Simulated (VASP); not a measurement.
Input of a VASP 6.6.1 run:

The input INCAR:

```
ALGO     = Normal         # electronic algorithm
EDIFF    = 1E-6           # SCF threshold, eV
ENCUT    = 520            # plane-wave cutoff, eV
GGA      = PS             # functional
ISIF     = 2              # what is computed and relaxed
ISMEAR   = 0              # smearing method
LASPH    = True           # aspherical terms in the spheres
LCHARG   = True           # write CHGCAR
LELF     = True           # ELF
LREAL    = False          # projectors in reciprocal space
LVHAR    = True         
LWAVE    = False          # write WAVECAR
NBANDS   = 20             # bands
NELM     = 80             # most SCF steps
PREC     = Accurate       # precision mode
SIGMA    = 0.1            # smearing width, eV
```

Contents of KPOINTS:

```
k-points
0
Gamma
  12 12 12
```

POSCAR

```
Li3Rh
1.0
    0.0000000000      3.0202583599      3.0202583599
    3.0202583599      0.0000000000      3.0202583599
    3.0202583599      3.0202583599      0.0000000000
Li Rh
3 1
Direct
    0.2500000000      0.2500000000      0.2500000000
    0.7500000000      0.7500000000      0.7500000000
    0.5000000000      0.5000000000      0.5000000000
    0.0000000000      0.0000000000      0.0000000000
```

Potentials or basis: VASP PAW PBE potentials, release 64 (Li_sv, Rh_pv).

The run is started by

```console
$ cat potpaw_PBE.64/Li_sv/POTCAR potpaw_PBE.64/Rh_pv/POTCAR > POTCAR
$ mpirun -np 1 vasp_std > vasp.out
```

Question: Estimate the band gap on the k mesh.

Answer: Zero (bands 12 and 13 overlap by 0.27 eV).

Caveat: the cell differs from its parent crystal (strained).

Cost: the PBEsol single point behind this (4 atoms in its input) needed 95 s of wall time on one MPI rank of AMD EPYC 7R13. The host was shared with other jobs.
